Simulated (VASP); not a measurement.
# YPt2 (Fd-3m) in VASP: notebook, part 2 of 3

VASP 6.6.1. Earlier steps stand in the parts before.

## 3. Single point, r2SCAN

This run uses another cell than the first one, of 17.52 Å³/atom.

Contents of POSCAR:

```
YPt2
1.0
    0.0000000000      3.7459093700      3.7459093700
    3.7459093700      0.0000000000      3.7459093700
    3.7459093700      3.7459093700      0.0000000000
Y Pt
2 4
Direct
    0.0000000000      0.0000000000      0.0000000000
    0.2500000000      0.2500000000      0.2500000000
    0.6250000000      0.6250000000      0.6250000000
    0.1250000000      0.6250000000      0.6250000000
    0.6250000000      0.6250000000      0.1250000000
    0.6250000000      0.1250000000      0.6250000000
```

Contents of INCAR.step1:

```
SYSTEM = YPt2
PREC     = Accurate       ! precision mode
ENCUT    = 520            ! plane-wave cutoff, eV
ISMEAR   = -1             ! smearing method
SIGMA    = 0.1            ! smearing width, eV
LREAL    = .FALSE.        ! projectors in reciprocal space
LASPH    = .TRUE.         ! aspherical terms in the spheres
NELM     = 60             ! most SCF steps
NBANDS   = 40             ! bands
GGA      = PE             ! functional
ALGO     = Normal         ! electronic algorithm
EDIFF    = 1E-4           ! SCF threshold, eV
LWAVE    = .TRUE.         ! write WAVECAR
LCHARG   = .FALSE.        ! write CHGCAR
```

Contents of INCAR.step2:

```
SYSTEM = YPt2
PREC     = Accurate       ! precision mode
ENCUT    = 520            ! plane-wave cutoff, eV
EDIFF    = 1E-7           ! SCF threshold, eV
ISMEAR   = -1             ! smearing method
SIGMA    = 0.1            ! smearing width, eV
LREAL    = .FALSE.        ! projectors in reciprocal space
LASPH    = .TRUE.         ! aspherical terms in the spheres
NELM     = 60             ! most SCF steps
ALGO     = Normal         ! electronic algorithm
ISIF     = 2              ! what is computed and relaxed
LWAVE    = .FALSE.        ! write WAVECAR
LCHARG   = .FALSE.        ! write CHGCAR
METAGGA  = R2SCAN         ! meta-GGA
LMIXTAU  = .TRUE.       
NBANDS   = 40             ! bands
ISTART   = 1
```

Contents of KPOINTS:

```
Automatic mesh
0
G
  8 8 8
  0 0 0
```

Potentials or basis: VASP PAW PBE potentials, release 64 (Y_sv, Pt).

On the command line:

```
> cat potpaw_PBE.64/Y_sv/POTCAR potpaw_PBE.64/Pt/POTCAR > POTCAR
> cp INCAR.step1 INCAR
> mpirun -np 1 vasp_std > vasp.out
> cp INCAR.step2 INCAR
> mpirun -np 1 vasp_std > vasp.out
```

Wall time 5 min (1 thread of Intel Xeon 6975P-C (Granite Rapids), shared host); peak memory 0.33 GiB.

It converged, with:

- Free energy: -253.4791 eV
- Pressure: 13.1 GPa
- Band gap on the k mesh: zero (bands 31 and 32 overlap by 0.79 eV)

Levels at points of the mesh, in eV from the Fermi level:
```
           k point  band 27  band 28  band 29  band 30  band 31  band 32  band 33  band 34  band 35  band 36
(0.00, 0.00, 0.00)    -1.24    -1.24    -0.53    -0.53    -0.53     0.59     0.68     0.68     0.68     2.24
(0.50, 0.00, 0.00)    -2.22    -1.76    -1.76     0.50     0.58     0.58     0.68     1.25     1.25     2.08
(0.50, 0.50, 0.00)    -2.02    -2.02    -1.95    -1.95    -0.11    -0.11     1.99     1.99     2.56     2.56
```

Caveat: the cell stands under pressure; the PAW data sets were made with another functional, which shifts forces and pressure a little; spin-orbit coupling is left out, which moves the levels of the heavy elements.

## 4. Single point, r2SCAN

This run uses another cell than the first one, of 17.89 Å³/atom.

POSCAR: that of step 3 with these lines changed.

```diff
@@ -2,5 +2,5 @@
 1.0
-    0.0000000000      3.7459093700      3.7459093700
-    3.7459093700      0.0000000000      3.7459093700
-    3.7459093700      3.7459093700      0.0000000000
+    0.0000000000      3.7722898900      3.7722898900
+    3.7722898900      0.0000000000      3.7722898900
+    3.7722898900      3.7722898900      0.0000000000
 Y Pt
```

INCAR.step1 is that of step 3.

INCAR.step2: that of step 3 with these lines changed.

```diff
@@ -3,3 +3,3 @@
 ENCUT    = 520            ! plane-wave cutoff, eV
-EDIFF    = 1E-7           ! SCF threshold, eV
+EDIFF    = 1E-6           ! SCF threshold, eV
 ISMEAR   = -1             ! smearing method
```

KPOINTS is that of step 3.

Potentials or basis: VASP PAW PBE potentials, release 64 (Y_sv, Pt).

On the command line:

```
> cat potpaw_PBE.64/Y_sv/POTCAR potpaw_PBE.64/Pt/POTCAR > POTCAR
> cp INCAR.step1 INCAR
> mpirun -np 1 vasp_std > vasp.out
> cp INCAR.step2 INCAR
> mpirun -np 1 vasp_std > vasp.out
```

OUTCAR:

```text
SYSTEM = YPt2
   PREC = Accurate
   ENCUT = 520
   EDIFF = 1E-6
   ISMEAR = -1
   LREAL = .FALSE.
   LASPH = .TRUE.
   NELM = 60
   ISIF = 2
   METAGGA = R2SCAN
   ISTART = 1

 ion  position               nearest neighbor table
   1  0.000  0.000  0.000-   3 3.13   5 3.13   6 3.13   3 3.13   4 3.13   5 3.13   3 3.13   4 3.13
                             6 3.13   4 3.13   5 3.13   6 3.13   2 3.27   2 3.27   2 3.27   2 3.27
   2  0.250  0.250  0.250-   4 3.13   5 3.13   6 3.13   3 3.13   4 3.13   6 3.13   3 3.13   4 3.13
                             5 3.13   3 3.13   5 3.13   6 3.13   1 3.27   1 3.27   1 3.27   1 3.27
   3  0.625  0.625  0.625-   4 2.67   5 2.67   6 2.67   5 2.67   6 2.67   4 2.67   1 3.13   2 3.13
                             1 3.13   2 3.13   1 3.13   2 3.13
   4  0.125  0.625  0.625-   3 2.67   5 2.67   6 2.67   3 2.67   5 2.67   6 2.67   2 3.13   1 3.13
                             1 3.13   2 3.13   2 3.13   1 3.13
   5  0.625  0.625  0.125-   3 2.67   3 2.67   4 2.67   6 2.67   6 2.67   4 2.67   1 3.13   2 3.13
                             1 3.13   2 3.13   1 3.13   2 3.13
   6  0.625  0.125  0.625-   3 2.67   5 2.67   3 2.67   4 2.67   5 2.67   4 2.67   2 3.13   1 3.13
                             2 3.13   2 3.13   1 3.13   1 3.13

  LATTYP: Found a face centered cubic cell.
 ALAT       =     7.5445797800

  Lattice vectors:

 A1 = (   0.0000000000,   3.7722898900,   3.7722898900)
 A2 = (   3.7722898900,   0.0000000000,   3.7722898900)
 A3 = (   3.7722898900,   3.7722898900,   0.0000000000)

Analysis of symmetry for initial positions (statically):
=====================================================================
 Subroutine PRICEL returns:
 Original cell was already a primitive cell.

 Routine SETGRP: Setting up the symmetry group for a
 face centered cubic supercell.

 Subroutine GETGRP returns: Found 48 space group operations
 (whereof 24 operations were pure point group operations)
 out of a pool of 48 trial point group operations.

The static configuration has the point symmetry T_d .
 The point group associated with its full space group is O_h .

Analysis of symmetry for dynamics (positions and initial velocities):
=====================================================================
 Subroutine PRICEL returns:
 Original cell was already a primitive cell.

 Routine SETGRP: Setting up the symmetry group for a
 face centered cubic supercell.

 Subroutine GETGRP returns: Found 48 space group operations
 (whereof 24 operations were pure point group operations)
 out of a pool of 48 trial point group operations.

The dynamic configuration has the point symmetry T_d .
 The point group associated with its full space group is O_h .

 Subroutine INISYM returns: Found 48 space group operations
 (whereof 24 operations are pure point group operations),
 and found     1 'primitive' translations

----------------------------------------------------------------------------------------

                                     Primitive cell

  volume of cell :     107.3607

  direct lattice vectors                    reciprocal lattice vectors
     0.000000000  3.772289890  3.772289890    -0.132545487  0.132545487  0.132545487
     3.772289890  0.000000000  3.772289890     0.132545487 -0.132545487  0.132545487
     3.772289890  3.772289890  0.000000000     0.132545487  0.132545487 -0.132545487

  length of vectors
[... 51 lines left out ...]
  0.500000  0.000000  0.000000      4.000000
  0.125000  0.125000  0.000000      6.000000
[... 16 lines left out ...]
  0.500000  0.250000  0.125000     48.000000
 -0.375000  0.250000  0.125000     24.000000
 [... further k-points ...]
   k-points           NKPTS =     29   k-points in BZ     NKDIM =     29   number of bands    NBANDS=     40
   number of dos      NEDOS =    301   number of ions     NIONS =      6
   total plane-waves  NPLWV =  64000
   dimension x,y,z NGX =    40 NGY =   40 NGZ =   40
   dimension x,y,z NGXF=    80 NGYF=   80 NGZF=   80
   ions per type =               2   4
   NGX,Y,Z   is equivalent  to a cutoff of  12.46, 12.46, 12.46 a.u.
   NGXF,Y,Z  is equivalent  to a cutoff of  24.93, 24.93, 24.93 a.u.
 SYSTEM =  YPt2
   PREC   = accura    normal or accurate (medium, high low for compatibility)
   ISTART =      1    job   : 0-new  1-cont  2-samecut
   ICHARG =      0    charge: 1-file 2-atom 10-const
   ISPIN  =      1    spin polarized calculation?
   LNONCOLLINEAR =      F non collinear calculations
   LSORBIT =      F    spin-orbit coupling
   LASPH  =      T    aspherical Exc in radial PAW
   ENCUT  =  520.0 eV  38.22 Ry    6.18 a.u.   9.92  9.92  9.92*2*pi/ulx,y,z
   NELM   =     60;   NELMIN=  2; NELMDL=  0     # of ELM steps
   EDIFF  = 0.1E-05   stopping-criterion for ELM
   LREAL  =      F    real-space projection
   EDIFFG = 0.1E-04   stopping-criterion for IOM
   NSW    =      0    number of steps for IOM
   IBRION =     -1    ionic relax: 0-MD 1-quasi-New 2-CG
   NFREE  =      0    steps in history (QN), initial steepest desc. (CG)
   ISIF   =      2    stress and relaxation
   ISYM   =      2    0-nonsym 1-usesym 2-fastsym
   POTIM  = 0.5000    time-step for ionic-motion
   TEBEG  =    0.0;   TEEND  =   0.0 temperature during run
   PSTRESS=    0.0 pullay stress
   NELECT =      62.0000    total number of electrons
   NUPDOWN=      -1.0000    fix difference up-down
   EMIN   =  10.00;   EMAX   =-10.00  energy-range for DOS
   EFERMI =   0.00;   METHOD = LEGACY
   ISMEAR =    -1;   SIGMA  =   0.10  broadening in eV -4-tet -1-fermi 0-gaus
   EFERMI_NEDOS =   21; number of points for ismear=-14 and -15
   IALGO  =     38    algorithm
   IMIX   =      4    mixing-type and parameters
     AMIX     =   0.40;   BMIX     =  1.00
     AMIX_MAG =   1.60;   BMIX_MAG =  1.00
  volume/ion in A,a.u.               =      17.89       120.75
  Fermi-wavevector in a.u.,A,eV,Ry     =   1.363297  2.576257 25.287482  1.858577
  Thomas-Fermi vector in A             =   2.489712
   LORBIT       =      0    0 simple, 1 ext, 2 COOP (PROOUT), +10 PAW based schemes
   METAGGA = R2SCAN    functional components
   LHFCALC =     F    Hartree Fock is set to
   AEXX    =    0.0000 exact exchange contribution
   IVDW    =     0    specifies the selected vdW correction
   LEPSILON=     F    determine dielectric tensor
   LRPA    =     F    only Hartree local field effects (RPA)
 non-spin polarized calculation
  energy-cutoff  :      520.00
  volume of cell :      107.36
 maximum number of plane-waves:      2914
   NGX = 19   NGY = 19   NGZ = 19

 number of electron      62.0000007 magnetization

 Free energy of the ion-electron system (eV)
  ---------------------------------------------------
  ext. energy  EPLUGINS =         0.00000000
  ---------------------------------------------------
  free energy    TOTEN  =      -253.62836545 eV

  energy without entropy =     -253.52458498  energy(sigma->0) =     -253.57647522

 E-fermi :   8.7598     XC(G=0): -13.2660

 val. band max:        8.7562916926   @ k =   0.1250   0.0000   0.0000
 cond. band min:       8.7851872365   @ k =   0.5000   0.1250   0.0000
 fundamental gap:      0.0288955439
 Fermi energy:         8.7598454300

 k-point     1 :       0.0000    0.0000    0.0000
  band No.  band energies     occupation
      1     -35.6798      2.00000
      2     -35.5438      2.00000
      3     -15.1935      2.00000
      4     -15.1935      2.00000
      5     -15.1935      2.00000
      6     -14.8321      2.00000
[... 1021 lines left out ...]
     39      12.9698      0.00000
     40      13.6107      0.00000

 [... further k-points ...]

------------------------ aborting loop because EDIFF is reached ----------------------------------------

  FORCE on cell =-STRESS in cart. coord.  units (eV):
  Direction    XX          YY          ZZ          XY          YZ          ZX
  --------------------------------------------------------------------------------------
  -------------------------------------------------------------------------------------
  Total        5.5579439      5.5579439      5.5579439      0.0000000      0.0000000     -0.0000000
  in kB       82.9429666     82.9429666     82.9429666      0.0000000      0.0000000     -0.0000000
  external PRESSURE =      82.9429666 kB  Pullay stress =       0.0000000 kB

 VOLUME and BASIS-vectors are now :
 -----------------------------------------------------------------------------
  energy-cutoff  :      520.00
  volume of cell :      107.36
      direct lattice vectors                 reciprocal lattice vectors
     0.000000000  3.772289890  3.772289890    -0.132545487  0.132545487  0.132545487
     3.772289890  0.000000000  3.772289890     0.132545487 -0.132545487  0.132545487
     3.772289890  3.772289890  0.000000000     0.132545487  0.132545487 -0.132545487

 POSITION                                       TOTAL-FORCE (eV/Angst)
 -----------------------------------------------------------------------------------
      0.00000      0.00000      0.00000         0.000000     -0.000000      0.000000
      1.88614      1.88614      1.88614        -0.000000     -0.000000     -0.000000
      4.71536      4.71536      4.71536         0.000000      0.000000      0.000000
      4.71536      2.82922      2.82922         0.000000      0.000000      0.000000
      2.82922      2.82922      4.71536         0.000000      0.000000      0.000000
      2.82922      4.71536      2.82922         0.000000      0.000000      0.000000
 -----------------------------------------------------------------------------------
    total drift:                                0.000000      0.000000      0.000000

  FREE ENERGIE OF THE ION-ELECTRON SYSTEM (eV)
  ---------------------------------------------------
  free  energy   TOTEN  =      -253.6283654519 eV

  energy  without entropy=     -253.5245849809  energy(sigma->0) =     -253.57647522
```

Wall time 4.3 min (1 thread of Intel Xeon 6975P-C (Granite Rapids), shared host); peak memory 0.33 GiB.

What came out:

```yaml
Free_energy: -253.6284 eV
Pressure: 8.3 GPa
Band_gap_on_the_k_mesh: zero (bands 31 and 32 overlap by 0.79 eV)
```

Caveat: the cell stands under pressure; the PAW data sets were made with another functional, which shifts forces and pressure a little; spin-orbit coupling is left out, which moves the levels of the heavy elements.

(Continued in part 3 of 3.)

The gap in the log of VASP goes by the Fermi energy; the results here count the filled bands.